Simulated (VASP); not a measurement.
# ThRh2 in VASP: a series of runs

The runs below take ThRh2 through single point, with r2SCAN.

Everything below comes from runs of VASP 6.6.1. Logs are shortened: lines on timing, memory, paths and dates and some standing lists are left out, and cuts for length are marked.

## Step 1: The cell of the first run

The typed cell holds 6 atoms: a = 4.661 Å, b = 4.661 Å, c = 5.889 Å, α = 90.00°, β = 90.00°, γ = 120.00°.

## Step 2: Single point, r2SCAN

File POSCAR:

```
ThRh2
1.0
    4.6608178900      0.0000000000      0.0000000000
   -2.3304089500      4.0363850900      0.0000000000
    0.0000000000      0.0000000000      5.8892036800
Rh Th
4 2
Direct
    0.0000000000      0.0000000000      0.0000000000
    0.0000000000      0.0000000000      0.5000000000
    0.3333000000      0.6667000000      0.7500000000
    0.6666000000      0.3333000000      0.2500000000
    0.3333000000      0.6667000000      0.2500000000
    0.6666000000      0.3333000000      0.7500000000
```

File INCAR.step1:

```
SYSTEM = ThRh2
ALGO = Normal
EDIFF = 1E-4
ENCUT = 520
GGA = PE
ISMEAR = 0
LASPH = .TRUE.
LCHARG = .FALSE.
LREAL = .FALSE.
LWAVE = .TRUE.
NBANDS = 51
NELM = 100
PREC = Accurate
SIGMA = 0.1265
```

File INCAR.step2:

```
SYSTEM = ThRh2
ALGO = Normal
EDIFF = 1E-6
ENCUT = 520
ISIF = 2
ISMEAR = 0
ISTART = 1
LASPH = .TRUE.
LCHARG = .FALSE.
LMIXTAU = .TRUE.
LREAL = .FALSE.
LWAVE = .FALSE.
METAGGA = R2SCAN
NBANDS = 51
NELM = 100
PREC = Accurate
SIGMA = 0.1265
```

File KPOINTS:

```
k-points
0
G
  5 5 3
  0 0 0
```

Potentials or basis: VASP PAW PBE potentials, release 64 (Rh_pv, Th).

Launch:

```console
$ cat potpaw_PBE.64/Rh_pv/POTCAR potpaw_PBE.64/Th/POTCAR > POTCAR
$ cp INCAR.step1 INCAR
$ mpirun -np 1 vasp_std > vasp.out
$ cp INCAR.step2 INCAR
$ mpirun -np 1 vasp_std > vasp.out
```

OUTCAR:

```text
SYSTEM = ThRh2
   EDIFF = 1E-6
   ENCUT = 520
   ISIF = 2
   ISMEAR = 0
   ISTART = 1
   LASPH = .TRUE.
   LREAL = .FALSE.
   METAGGA = R2SCAN
   NELM = 100
   PREC = Accurate

 ion  position               nearest neighbor table
   1  0.000  0.000  0.000-   2 2.94   2 2.94   4 3.07   6 3.07   5 3.07   3 3.07   4 3.07   6 3.07
                             3 3.07   5 3.07   3 3.07   5 3.07   6 3.07   4 3.07
   2  0.000  0.000  0.500-   1 2.94   1 2.94   4 3.07   6 3.07   5 3.07   3 3.07   4 3.07   6 3.07
                             3 3.07   5 3.07   3 3.07   5 3.07   6 3.07   4 3.07
   3  0.333  0.667  0.750-   6 2.69   6 2.69   6 2.69   5 2.94   5 2.94   1 3.07   2 3.07   2 3.07
                             1 3.07   2 3.07   1 3.07
   4  0.667  0.333  0.250-   5 2.69   5 2.69   5 2.69   6 2.94   6 2.94   1 3.07   2 3.07   1 3.07
                             2 3.07   1 3.07   2 3.07
   5  0.333  0.667  0.250-   4 2.69   4 2.69   4 2.69   3 2.94   3 2.94   1 3.07   2 3.07   2 3.07
                             1 3.07   2 3.07   1 3.07
   6  0.667  0.333  0.750-   3 2.69   3 2.69   3 2.69   4 2.94   4 2.94   1 3.07   2 3.07   1 3.07
                             2 3.07   1 3.07   2 3.07

  LATTYP: Found a hexagonal cell.
 ALAT       =     4.6608178900
 C/A-ratio  =     1.2635558434

  Lattice vectors:

 A1 = (   4.6608178900,   0.0000000000,   0.0000000000)
 A2 = (  -2.3304089500,   4.0363850900,   0.0000000000)
 A3 = (   0.0000000000,   0.0000000000,   5.8892036800)

Analysis of symmetry for initial positions (statically):
=====================================================================
 Subroutine PRICEL returns:
 Original cell was already a primitive cell.

 Routine SETGRP: Setting up the symmetry group for a
 hexagonal supercell.

 Subroutine GETGRP returns: Found  4 space group operations
 (whereof  2 operations were pure point group operations)
 out of a pool of 24 trial point group operations.

The static configuration has the point symmetry C_2 .
 The point group associated with its full space group is C_2v.

Analysis of symmetry for dynamics (positions and initial velocities):
=====================================================================
 Subroutine PRICEL returns:
 Original cell was already a primitive cell.

 Routine SETGRP: Setting up the symmetry group for a
 hexagonal supercell.

 Subroutine GETGRP returns: Found  4 space group operations
 (whereof  2 operations were pure point group operations)
 out of a pool of 24 trial point group operations.

The dynamic configuration has the point symmetry C_2 .
 The point group associated with its full space group is C_2v.

 Subroutine INISYM returns: Found  4 space group operations
 (whereof  2 operations are pure point group operations),
 and found     1 'primitive' translations

----------------------------------------------------------------------------------------

                                     Primitive cell

  volume of cell :     110.7927

  direct lattice vectors                    reciprocal lattice vectors
     4.660817890  0.000000000  0.000000000     0.214554618  0.123873216  0.000000000
    -2.330408950  4.036385090  0.000000000     0.000000000  0.247746431  0.000000000
     0.000000000  0.000000000  5.889203680     0.000000000  0.000000000  0.169802244

  length of vectors
     4.660817890  4.660816502  5.889203680     0.247746357  0.247746431  0.169802244

  position of ions in fractional coordinates (direct lattice)
     0.000000000  0.000000000  0.000000000
     0.000000000  0.000000000  0.500000000
     0.333300000  0.666700000  0.750000000
     0.666600000  0.333300000  0.250000000
     0.333300000  0.666700000  0.250000000
     0.666600000  0.333300000  0.750000000

  ion indices of the primitive-cell ions
   primitive index   ion index
                 1           1
                 2           2
                 3           3
                 4           4
                 5           5
                 6           6

----------------------------------------------------------------------------------------

 KPOINTS: k-points

Automatic generation of k-mesh.
 Grid dimensions read from file:
 generate k-points for:    5    5    3

 Generating k-lattice:

  Cartesian coordinates                     Fractional coordinates (reciprocal lattice)
     0.042910924  0.024774643  0.000000000     0.200000000  0.000000000  0.000000000
     0.000000000  0.049549286  0.000000000     0.000000000  0.200000000  0.000000000
     0.000000000  0.000000000  0.056600748     0.000000000  0.000000000  0.333333333

  Length of vectors
     0.049549271  0.049549286  0.056600748

  Shift w.r.t. Gamma in fractional coordinates (k-lattice)
     0.000000000  0.000000000  0.000000000

 Subroutine IBZKPT returns following result:
 ===========================================

 Found     18 irreducible k-points:

 Following reciprocal coordinates:
            Coordinates               Weight
  0.000000  0.000000  0.000000      1.000000
  0.200000  0.000000  0.000000      4.000000
  0.000000  0.200000  0.000000      2.000000
  0.400000  0.000000  0.000000      4.000000
  0.000000  0.400000  0.000000      2.000000
  0.200000  0.200000  0.000000      4.000000
[... 10 lines left out ...]
  0.400000  0.200000  0.333333      8.000000
 -0.200000 -0.400000  0.333333      4.000000
   k-points           NKPTS =     18   k-points in BZ     NKDIM =     18   number of bands    NBANDS=     51
   number of dos      NEDOS =    301   number of ions     NIONS =      6
   total plane-waves  NPLWV =  62208
   dimension x,y,z NGX =    36 NGY =   36 NGZ =   48
   dimension x,y,z NGXF=    72 NGYF=   72 NGZF=   96
   ions per type =               4   2
   NGX,Y,Z   is equivalent  to a cutoff of  12.84, 12.84, 13.55 a.u.
   NGXF,Y,Z  is equivalent  to a cutoff of  25.68, 25.68, 27.10 a.u.
 SYSTEM =  ThRh2
   PREC   = accura    normal or accurate (medium, high low for compatibility)
   ISTART =      1    job   : 0-new  1-cont  2-samecut
   ICHARG =      0    charge: 1-file 2-atom 10-const
   ISPIN  =      1    spin polarized calculation?
   LNONCOLLINEAR =      F non collinear calculations
   LSORBIT =      F    spin-orbit coupling
   LASPH  =      T    aspherical Exc in radial PAW
   ENCUT  =  520.0 eV  38.22 Ry    6.18 a.u.   8.67  8.67 10.95*2*pi/ulx,y,z
   NELM   =    100;   NELMIN=  2; NELMDL=  0     # of ELM steps
   EDIFF  = 0.1E-05   stopping-criterion for ELM
   LREAL  =      F    real-space projection
   EDIFFG = 0.1E-04   stopping-criterion for IOM
   NSW    =      0    number of steps for IOM
   IBRION =     -1    ionic relax: 0-MD 1-quasi-New 2-CG
   NFREE  =      0    steps in history (QN), initial steepest desc. (CG)
   ISIF   =      2    stress and relaxation
   ISYM   =      2    0-nonsym 1-usesym 2-fastsym
   POTIM  = 0.5000    time-step for ionic-motion
   TEBEG  =    0.0;   TEEND  =   0.0 temperature during run
   PSTRESS=    0.0 pullay stress
   NELECT =      84.0000    total number of electrons
   NUPDOWN=      -1.0000    fix difference up-down
   EMIN   =  10.00;   EMAX   =-10.00  energy-range for DOS
   EFERMI =   0.00;   METHOD = LEGACY
   ISMEAR =     0;   SIGMA  =   0.13  broadening in eV -4-tet -1-fermi 0-gaus
   EFERMI_NEDOS =   21; number of points for ismear=-14 and -15
   IALGO  =     38    algorithm
   IMIX   =      4    mixing-type and parameters
     AMIX     =   0.40;   BMIX     =  1.00
     AMIX_MAG =   1.60;   BMIX_MAG =  1.00
  volume/ion in A,a.u.               =      18.47       124.61
  Fermi-wavevector in a.u.,A,eV,Ry     =   1.492786  2.820956 30.319351  2.228409
  Thomas-Fermi vector in A             =   2.605269
   LORBIT       =      0    0 simple, 1 ext, 2 COOP (PROOUT), +10 PAW based schemes
   METAGGA = R2SCAN    functional components
   LHFCALC =     F    Hartree Fock is set to
   AEXX    =    0.0000 exact exchange contribution
   IVDW    =     0    specifies the selected vdW correction
   LEPSILON=     F    determine dielectric tensor
   LRPA    =     F    only Hartree local field effects (RPA)
 non-spin polarized calculation
 Gauss-broadening in eV      SIGMA  =   0.13
  energy-cutoff  :      520.00
  volume of cell :      110.79
 maximum number of plane-waves:      2995
   NGX = 17   NGY = 17   NGZ = 21

 number of electron      83.9999977 magnetization

 Free energy of the ion-electron system (eV)
  ---------------------------------------------------
  ext. energy  EPLUGINS =         0.00000000
  ---------------------------------------------------
  free energy    TOTEN  =      -248.49897201 eV

  energy without entropy =     -248.48734612  energy(sigma->0) =     -248.49315906

 E-fermi :  10.3086     XC(G=0): -13.6890

 val. band max:       10.1653125216   @ k =   0.0000   0.0000   0.0000
 cond. band min:      10.3331399328   @ k =   0.2000   0.0000   0.0000
 fundamental gap:      0.1678274112
 Fermi energy:        10.3086164408

 k-point     1 :       0.0000    0.0000    0.0000
  band No.  band energies     occupation
      1     -37.4528      2.00000
      2     -37.4526      2.00000
      3     -37.4482      2.00000
      4     -37.4479      2.00000
      5     -37.3518      2.00000
      6     -37.3438      2.00000
[... 43 lines left out ...]
     50      12.7975      0.00000
     51      13.4302      0.00000

 k-point     2 :       0.2000    0.0000    0.0000
  band No.  band energies     occupation
      1     -37.4581      2.00000
      2     -37.4566      2.00000
      3     -37.4510      2.00000
      4     -37.4464      2.00000
      5     -37.3544      2.00000
      6     -37.3442      2.00000
[... 43 lines left out ...]
     50      13.1277      0.00000
     51      13.2332      0.00000

 k-point     3 :       0.0000    0.2000    0.0000
  band No.  band energies     occupation
      1     -37.4583      2.00000
      2     -37.4564      2.00000
      3     -37.4512      2.00000
      4     -37.4462      2.00000
      5     -37.3544      2.00000
      6     -37.3442      2.00000
[... 799 lines left out ...]
     50      13.6535      0.00000
     51      13.6820      0.00000

 k-point    18 :      -0.2000   -0.4000    0.3333
  band No.  band energies     occupation
      1     -37.4677      2.00000
      2     -37.4667      2.00000
      3     -37.4519      2.00000
      4     -37.4510      2.00000
      5     -37.3543      2.00000
      6     -37.3505      2.00000
[... 43 lines left out ...]
     50      13.6535      0.00000
     51      13.6815      0.00000

------------------------ aborting loop because EDIFF is reached ----------------------------------------

  FORCE on cell =-STRESS in cart. coord.  units (eV):
  Direction    XX          YY          ZZ          XY          YZ          ZX
  --------------------------------------------------------------------------------------
  -------------------------------------------------------------------------------------
  Total        3.5933822      3.5988846      2.6847733     -0.0000000      0.0000000      0.0000000
  in kB       51.9640137     52.0435844     38.8245924     -0.0000001      0.0000000      0.0000000
  external PRESSURE =      47.6107302 kB  Pullay stress =       0.0000000 kB

 VOLUME and BASIS-vectors are now :
 -----------------------------------------------------------------------------
  energy-cutoff  :      520.00
  volume of cell :      110.79
      direct lattice vectors                 reciprocal lattice vectors
     4.660817890  0.000000000  0.000000000     0.214554618  0.123873216  0.000000000
    -2.330408950  4.036385090  0.000000000     0.000000000  0.247746431  0.000000000
     0.000000000  0.000000000  5.889203680     0.000000000  0.000000000  0.169802244

 POSITION                                       TOTAL-FORCE (eV/Angst)
 -----------------------------------------------------------------------------------
      0.00000      0.00000      0.00000        -0.000802      0.000000     -0.000000
      0.00000      0.00000      2.94460        -0.000802      0.000000     -0.000000
     -0.00023      2.69106      4.41690         0.000222     -0.001068     -0.000000
      2.33018      1.34533      1.47230         0.000222      0.001068     -0.000000
     -0.00023      2.69106      1.47230         0.000580     -0.001501     -0.000000
      2.33018      1.34533      4.41690         0.000580      0.001501      0.000000
 -----------------------------------------------------------------------------------
    total drift:                               -0.000013      0.000000      0.000000

  FREE ENERGIE OF THE ION-ELECTRON SYSTEM (eV)
  ---------------------------------------------------
  free  energy   TOTEN  =      -248.4989720053 eV

  energy  without entropy=     -248.4873461156  energy(sigma->0) =     -248.49315906
```

It took 4 min on 1 thread of Intel Xeon 6975P-C (Granite Rapids), shared host; peak memory 0.31 GiB.

Results:

| Quantity | Value |
| --- | --- |
| Free energy | -248.4990 eV |
| Pressure | 4.8 GPa |
| Band gap on the k mesh | zero (bands 42 and 43 overlap by 0.19 eV) |

Caveat: the cell stands under pressure; the PAW data sets were made with another functional, which shifts forces and pressure a little; spin-orbit coupling is left out, which moves the levels of the heavy elements.

(Part 1 of 2 ends here.)

The gap in the log of VASP goes by the Fermi energy; the results here count the filled bands.